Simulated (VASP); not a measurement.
# Ti3Nb (Pm-3m) in VASP: a series of runs

The runs below take Ti3Nb through single point, with PBEsol, LDA, BLYP.

Everything below comes from runs of VASP 6.6.1. Logs are shortened: lines on timing, memory, paths and dates and some standing lists are left out, and cuts for length are marked.

### Step 1. The crystal as given

Symmetry: Pm-3m, No. 221, cubic system. The conventional cell has a = 4.133 Å, b = 4.133 Å, c = 4.133 Å, α = 90.00°, β = 90.00°, γ = 90.00°. Ti (site symmetry 4/mmm) is surrounded by 8 Ti at 2.92 Å and 4 Nb at 2.92 Å. Nb (site symmetry m-3m) is surrounded by 12 Ti at 2.92 Å.

The cell comes from a database or a generator and needn't be the stable form of this composition.

### Step 2. Single point, PBEsol

File INCAR:

```
  PREC = Accurate
  ENCUT = 520
  EDIFF = 1E-6
  ISMEAR = 0
  SIGMA = 0.1
  LREAL = F
  LASPH = T
  NELM = 80
  ALGO = Normal
  ISIF = 2
  LWAVE = F
  LCHARG = F
  GGA = PS
  NBANDS = 32
```

File KPOINTS:

```
Automatic mesh
0
Gamma
  6 6 6
```

File POSCAR:

```
Ti3Nb
1.0
    4.1334330000      0.0000000000      0.0000000000
    0.0000000000      4.1334330000      0.0000000000
    0.0000000000      0.0000000000      4.1334330000
Ti Nb
3 1
Direct
    0.0000000000      0.5000000000      0.5000000000
    0.5000000000      0.0000000000      0.5000000000
    0.5000000000      0.5000000000      0.0000000000
    0.0000000000      0.0000000000      0.0000000000
```

Potentials or basis: VASP PAW PBE potentials, release 64 (Ti_sv, Nb_sv).

Started as:

```bash
$ cat potpaw_PBE.64/Ti_sv/POTCAR potpaw_PBE.64/Nb_sv/POTCAR > POTCAR
$ mpirun -np 1 vasp_std > vasp.out
```

OUTCAR:

```text
PREC = Accurate
   ENCUT = 520
   EDIFF = 1E-6
   ISMEAR = 0
   LREAL = F
   LASPH = T
   NELM = 80
   ISIF = 2
   GGA = PS

 ion  position               nearest neighbor table
   1  0.000  0.500  0.500-   4 2.92   4 2.92   4 2.92   4 2.92
   2  0.500  0.000  0.500-   4 2.92   4 2.92   4 2.92   4 2.92
   3  0.500  0.500  0.000-   4 2.92   4 2.92   4 2.92   4 2.92
   4  0.000  0.000  0.000-   1 2.92   2 2.92   3 2.92   1 2.92   2 2.92   1 2.92   3 2.92   1 2.92
                             2 2.92   3 2.92   2 2.92   3 2.92

  LATTYP: Found a simple cubic cell.
 ALAT       =     4.1334330000

  Lattice vectors:

 A1 = (   4.1334330000,   0.0000000000,   0.0000000000)
 A2 = (   0.0000000000,   4.1334330000,   0.0000000000)
 A3 = (   0.0000000000,   0.0000000000,   4.1334330000)

Analysis of symmetry for initial positions (statically):
=====================================================================
 Subroutine PRICEL returns:
 Original cell was already a primitive cell.

 Routine SETGRP: Setting up the symmetry group for a
 simple cubic supercell.

 Subroutine GETGRP returns: Found 48 space group operations
 (whereof 48 operations were pure point group operations)
 out of a pool of 48 trial point group operations.

The static configuration has the point symmetry O_h .

Analysis of symmetry for dynamics (positions and initial velocities):
=====================================================================
 Subroutine PRICEL returns:
 Original cell was already a primitive cell.

 Routine SETGRP: Setting up the symmetry group for a
 simple cubic supercell.

 Subroutine GETGRP returns: Found 48 space group operations
 (whereof 48 operations were pure point group operations)
 out of a pool of 48 trial point group operations.

The dynamic configuration has the point symmetry O_h .

 Subroutine INISYM returns: Found 48 space group operations
 (whereof 48 operations are pure point group operations),
 and found     1 'primitive' translations

----------------------------------------------------------------------------------------

                                     Primitive cell

  volume of cell :      70.6208

  direct lattice vectors                    reciprocal lattice vectors
     4.133433000  0.000000000  0.000000000     0.241929650  0.000000000  0.000000000
     0.000000000  4.133433000  0.000000000     0.000000000  0.241929650  0.000000000
     0.000000000  0.000000000  4.133433000     0.000000000  0.000000000  0.241929650

  length of vectors
     4.133433000  4.133433000  4.133433000     0.241929650  0.241929650  0.241929650

  position of ions in fractional coordinates (direct lattice)
     0.000000000  0.500000000  0.500000000
     0.500000000  0.000000000  0.500000000
     0.500000000  0.500000000  0.000000000
     0.000000000  0.000000000  0.000000000

  ion indices of the primitive-cell ions
   primitive index   ion index
                 1           1
                 2           2
                 3           3
                 4           4

----------------------------------------------------------------------------------------

 KPOINTS: Automatic mesh

Automatic generation of k-mesh.
 Grid dimensions read from file:
 generate k-points for:    6    6    6

 Generating k-lattice:

  Cartesian coordinates                     Fractional coordinates (reciprocal lattice)
     0.040321608  0.000000000  0.000000000     0.166666667  0.000000000  0.000000000
     0.000000000  0.040321608  0.000000000     0.000000000  0.166666667  0.000000000
     0.000000000  0.000000000  0.040321608     0.000000000  0.000000000  0.166666667

  Length of vectors
     0.040321608  0.040321608  0.040321608

  Shift w.r.t. Gamma in fractional coordinates (k-lattice)
     0.000000000  0.000000000  0.000000000

 Subroutine IBZKPT returns following result:
 ===========================================

 Found     20 irreducible k-points:

 Following reciprocal coordinates:
            Coordinates               Weight
  0.000000  0.000000  0.000000      1.000000
  0.166667  0.000000  0.000000      6.000000
  0.333333  0.000000  0.000000      6.000000
  0.500000  0.000000  0.000000      3.000000
  0.166667  0.166667  0.000000     12.000000
  0.333333  0.166667  0.000000     24.000000
[... 12 lines left out ...]
  0.500000  0.500000  0.333333      6.000000
  0.500000  0.500000  0.500000      1.000000
   k-points           NKPTS =     20   k-points in BZ     NKDIM =     20   number of bands    NBANDS=     32
   number of dos      NEDOS =    301   number of ions     NIONS =      4
   total plane-waves  NPLWV =  32768
   dimension x,y,z NGX =    32 NGY =   32 NGZ =   32
   dimension x,y,z NGXF=    64 NGYF=   64 NGZF=   64
   ions per type =               3   1
   NGX,Y,Z   is equivalent  to a cutoff of  12.87, 12.87, 12.87 a.u.
   NGXF,Y,Z  is equivalent  to a cutoff of  25.74, 25.74, 25.74 a.u.
 SYSTEM =  unknown system
   PREC   = accura    normal or accurate (medium, high low for compatibility)
   ISTART =      0    job   : 0-new  1-cont  2-samecut
   ICHARG =      2    charge: 1-file 2-atom 10-const
   ISPIN  =      1    spin polarized calculation?
   LNONCOLLINEAR =      F non collinear calculations
   LSORBIT =      F    spin-orbit coupling
   LASPH  =      T    aspherical Exc in radial PAW
   ENCUT  =  520.0 eV  38.22 Ry    6.18 a.u.   7.69  7.69  7.69*2*pi/ulx,y,z
   NELM   =     80;   NELMIN=  2; NELMDL= -5     # of ELM steps
   EDIFF  = 0.1E-05   stopping-criterion for ELM
   LREAL  =      F    real-space projection
   EDIFFG = 0.1E-04   stopping-criterion for IOM
   NSW    =      0    number of steps for IOM
   IBRION =     -1    ionic relax: 0-MD 1-quasi-New 2-CG
   NFREE  =      0    steps in history (QN), initial steepest desc. (CG)
   ISIF   =      2    stress and relaxation
   ISYM   =      2    0-nonsym 1-usesym 2-fastsym
   POTIM  = 0.5000    time-step for ionic-motion
   TEBEG  =    0.0;   TEEND  =   0.0 temperature during run
   PSTRESS=    0.0 pullay stress
   NELECT =      49.0000    total number of electrons
   NUPDOWN=      -1.0000    fix difference up-down
   EMIN   =  10.00;   EMAX   =-10.00  energy-range for DOS
   EFERMI =   0.00;   METHOD = LEGACY
   ISMEAR =     0;   SIGMA  =   0.10  broadening in eV -4-tet -1-fermi 0-gaus
   EFERMI_NEDOS =   21; number of points for ismear=-14 and -15
   IALGO  =     38    algorithm
   IMIX   =      4    mixing-type and parameters
     AMIX     =   0.40;   BMIX     =  1.00
     AMIX_MAG =   1.60;   BMIX_MAG =  1.00
  volume/ion in A,a.u.               =      17.66       119.14
  Fermi-wavevector in a.u.,A,eV,Ry     =   1.449314  2.738807 28.579206  2.100512
  Thomas-Fermi vector in A             =   2.567055
   LORBIT       =      0    0 simple, 1 ext, 2 COOP (PROOUT), +10 PAW based schemes
   GGA     = PS    functional components
   LHFCALC =     F    Hartree Fock is set to
   AEXX    =    0.0000 exact exchange contribution
   IVDW    =     0    specifies the selected vdW correction
   LEPSILON=     F    determine dielectric tensor
   LRPA    =     F    only Hartree local field effects (RPA)
 non-spin polarized calculation
 Gauss-broadening in eV      SIGMA  =   0.10
  energy-cutoff  :      520.00
  volume of cell :       70.62
 maximum number of plane-waves:      1935
 NGX is ok and might be reduce to    32
   NGX = 15   NGY = 15   NGZ = 15

 number of electron      49.0000004 magnetization

 Free energy of the ion-electron system (eV)
  ---------------------------------------------------
  ext. energy  EPLUGINS =         0.00000000
  ---------------------------------------------------
  free energy    TOTEN  =       -35.59352310 eV

  energy without entropy =      -35.56982436  energy(sigma->0) =      -35.58167373

 E-fermi :   8.8961     XC(G=0): -11.8648

 val. band max:        8.8824095985   @ k =   0.3333   0.3333   0.1667
 cond. band min:       8.9312482149   @ k =   0.5000   0.5000   0.3333
 fundamental gap:      0.0488386164
 Fermi energy:         8.8960738090

 k-point     1 :       0.0000    0.0000    0.0000
  band No.  band energies     occupation
      1     -47.6669      2.00000
      2     -47.5469      2.00000
      3     -47.5469      2.00000
      4     -45.4548      2.00000
      5     -24.1939      2.00000
      6     -24.1939      2.00000
[... 24 lines left out ...]
     31      11.8681      0.00000
     32      12.2850      0.00000

 k-point     2 :       0.1667    0.0000    0.0000
  band No.  band energies     occupation
      1     -47.6594      2.00000
      2     -47.5537      2.00000
      3     -47.5468      2.00000
      4     -45.4555      2.00000
      5     -24.1739      2.00000
      6     -24.1739      2.00000
[... 24 lines left out ...]
     31      11.4004      0.00000
     32      12.0205      0.00000

 k-point     3 :       0.3333    0.0000    0.0000
  band No.  band energies     occupation
      1     -47.6401      2.00000
      2     -47.5718      2.00000
      3     -47.5466      2.00000
      4     -45.4568      2.00000
      5     -24.1237      2.00000
      6     -24.1237      2.00000
[... 24 lines left out ...]
     31      11.2515      0.00000
     32      11.6098      0.00000

 k-point     4 :       0.5000    0.0000    0.0000
  band No.  band energies     occupation
      1     -47.6245      2.00000
      2     -47.5869      2.00000
      3     -47.5465      2.00000
      4     -45.4575      2.00000
      5     -24.0864      2.00000
      6     -24.0864      2.00000
[... 514 lines left out ...]
     31       9.8297      0.00000
     32       9.8951      0.00000

 k-point    19 :       0.5000    0.5000    0.3333
  band No.  band energies     occupation
      1     -47.5848      2.00000
      2     -47.5848      2.00000
      3     -47.5848      2.00000
      4     -45.4575      2.00000
      5     -24.2659      2.00000
      6     -24.1838      2.00000
[... 24 lines left out ...]
     31       9.6566      0.00000
     32       9.6602      0.00000

 k-point    20 :       0.5000    0.5000    0.5000
  band No.  band energies     occupation
      1     -47.5847      2.00000
      2     -47.5847      2.00000
      3     -47.5847      2.00000
      4     -45.4573      2.00000
      5     -24.2985      2.00000
      6     -24.1967      2.00000
[... 24 lines left out ...]
     31       9.7982      0.00000
     32       9.7982      0.00000

------------------------ aborting loop because EDIFF is reached ----------------------------------------

  FORCE on cell =-STRESS in cart. coord.  units (eV):
  Direction    XX          YY          ZZ          XY          YZ          ZX
  --------------------------------------------------------------------------------------
  -------------------------------------------------------------------------------------
  Total       -2.3675002     -2.3675002     -2.3675002     -0.0000000     -0.0000000     -0.0000000
  in kB      -53.7115762    -53.7115762    -53.7115762     -0.0000000     -0.0000000     -0.0000000
  external PRESSURE =     -53.7115762 kB  Pullay stress =       0.0000000 kB

 VOLUME and BASIS-vectors are now :
 -----------------------------------------------------------------------------
  energy-cutoff  :      520.00
  volume of cell :       70.62
      direct lattice vectors                 reciprocal lattice vectors
     4.133433000  0.000000000  0.000000000     0.241929650  0.000000000  0.000000000
     0.000000000  4.133433000  0.000000000     0.000000000  0.241929650  0.000000000
     0.000000000  0.000000000  4.133433000     0.000000000  0.000000000  0.241929650

 POSITION                                       TOTAL-FORCE (eV/Angst)
 -----------------------------------------------------------------------------------
      0.00000      2.06672      2.06672         0.000000      0.000000      0.000000
      2.06672      0.00000      2.06672         0.000000      0.000000      0.000000
      2.06672      2.06672      0.00000         0.000000      0.000000      0.000000
      0.00000      0.00000      0.00000         0.000000      0.000000      0.000000
 -----------------------------------------------------------------------------------
    total drift:                                0.000000     -0.000000     -0.000000

  FREE ENERGIE OF THE ION-ELECTRON SYSTEM (eV)
  ---------------------------------------------------
  free  energy   TOTEN  =       -35.5935230969 eV

  energy  without entropy=      -35.5698243566  energy(sigma->0) =      -35.58167373
```

It took 22 s on 1 thread of Intel Xeon 6975P-C (Granite Rapids), shared host; peak memory 0.19 GiB.

Results:

```yaml
Free_energy: -35.5935 eV
Pressure: -5.4 GPa
Band_gap_on_the_k_mesh: none (metal or under the smearing width)
```

Levels at points of the mesh, in eV from the Fermi level:
```tsv
k point	band 22	band 23	band 24	band 25	band 26	band 27
(0.00, 0.00, 0.00)	-2.20	-2.20	0.67	0.67	0.67	2.44
(0.50, 0.00, 0.00)	-0.91	-0.91	-0.68	-0.35	-0.35	0.95
(0.50, 0.50, 0.00)	-0.88	-0.63	-0.46	-0.31	-0.23	-0.13
(0.50, 0.50, 0.50)	0.31	0.49	0.55	0.55	0.55	0.62
```

Caveat: the PAW data sets were made with another functional, which shifts forces and pressure a little.

### Step 3. Single point, LDA

File INCAR:

```
ALGO = Normal ; EDIFF = 1E-6
ENCUT = 520 ; ISIF = 2
ISMEAR = 0 ; LASPH = T
LCHARG = F ; LREAL = F
LWAVE = F ; NBANDS = 32
NELM = 100 ; PREC = Accurate
SIGMA = 0.1
```

File KPOINTS:

```
k-points
0
Gamma
  6 6 6
```

POSCAR is that of step 2.

Potentials or basis: VASP PAW LDA potentials, release 64 (Ti_sv, Nb_sv).

Started as:

```bash
$ cat potpaw_LDA.64/Ti_sv/POTCAR potpaw_LDA.64/Nb_sv/POTCAR > POTCAR
$ mpirun -np 1 vasp_std > vasp.out
```

Wall time 24 s (1 thread of Intel Xeon 6975P-C (Granite Rapids), shared host); peak memory 0.17 GiB.

Results (log left out):

```
Free energy            : -36.4233 eV
Pressure               : -9.3 GPa
Band gap on the k mesh : none (metal or under the smearing width)
```

Levels at points of the mesh, in eV from the Fermi level:
```
           k point  band 21  band 22  band 23  band 24  band 25  band 26  band 27  band 28
(0.00, 0.00, 0.00)    -2.21    -2.21    -2.21     0.64     0.64     0.64     2.39     2.39
(0.50, 0.00, 0.00)    -1.25    -0.90    -0.90    -0.70    -0.35    -0.35     0.93     1.00
(0.50, 0.50, 0.00)    -0.87    -0.87    -0.64    -0.47    -0.32    -0.23    -0.15    -0.15
(0.50, 0.50, 0.50)     0.28     0.28     0.52     0.52     0.52     0.58     0.58     0.58
```

### Step 4. Single point, BLYP

File INCAR:

```
SYSTEM = Ti3Nb
PREC = Accurate
ENCUT = 520
EDIFF = 1E-7
ISMEAR = 0
SIGMA = 0.1
LREAL = .FALSE.
LASPH = .TRUE.
NELM = 100
ALGO = Normal
ISIF = 2
LWAVE = .FALSE.
LCHARG = .FALSE.
GGA = B5
ALDAX = 1.0
AGGAX = 1.0
AGGAC = 1.0
ALDAC = 0.0
NBANDS = 32
```

File KPOINTS:

```
regular mesh
0
G
  6 6 6
  0 0 0
```

POSCAR is that of step 3.

Potentials or basis: VASP PAW PBE potentials, release 64 (Ti_sv, Nb_sv).

Started as:

```bash
$ cat potpaw_PBE.64/Ti_sv/POTCAR potpaw_PBE.64/Nb_sv/POTCAR > POTCAR
$ mpirun -np 1 vasp_std > vasp.out
```

Run time: 46 s. Hardware: 1 thread of Intel Xeon 6975P-C (Granite Rapids), shared host; peak memory 0.19 GiB.

The run converged. Its results:

```
Free energy            : -28.8668 eV
Pressure               : 2.8 GPa
Band gap on the k mesh : none (metal or under the smearing width)
```

Levels at points of the mesh, in eV from the Fermi level:
| k point | band 21 | band 22 | band 23 | band 24 | band 25 | band 26 | band 27 | band 28 |
| --- | --- | --- | --- | --- | --- | --- | --- | --- |
| (0.00, 0.00, 0.00) | -2.24 | -2.24 | -2.24 | 0.59 | 0.59 | 0.59 | 2.35 | 2.35 |
| (0.50, 0.00, 0.00) | -1.28 | -0.92 | -0.92 | -0.73 | -0.37 | -0.37 | 0.93 | 1.01 |
| (0.50, 0.50, 0.00) | -0.89 | -0.89 | -0.65 | -0.48 | -0.32 | -0.26 | -0.14 | -0.14 |
| (0.50, 0.50, 0.50) | 0.25 | 0.25 | 0.49 | 0.49 | 0.49 | 0.57 | 0.57 | 0.57 |

Caveat: the PAW data sets were made with another functional, which shifts forces and pressure a little.

### Step 5. Summary

| level | potentials or basis | gap on the mesh (eV) | pressure (GPa) |
| --- | --- | --- | --- |
| PBEsol | VASP PAW PBE potentials, release 64 (Ti_sv, Nb_sv) | none | -5.4 |
| LDA | VASP PAW LDA potentials, release 64 (Ti_sv, Nb_sv) | none | -9.3 |
| BLYP | VASP PAW PBE potentials, release 64 (Ti_sv, Nb_sv) | none | 2.8 |

Alike in all rows: task single point; no spin polarisation; cell as given; k mesh 6 × 6 × 6; cutoff (eV) 520; smearing gaussian 0.1 eV.

Caveats: the PAW data sets were made with another functional, which shifts forces and pressure a little (some runs).

Total energies depend on the potentials used, so only differences within one code and one set of settings carry meaning.
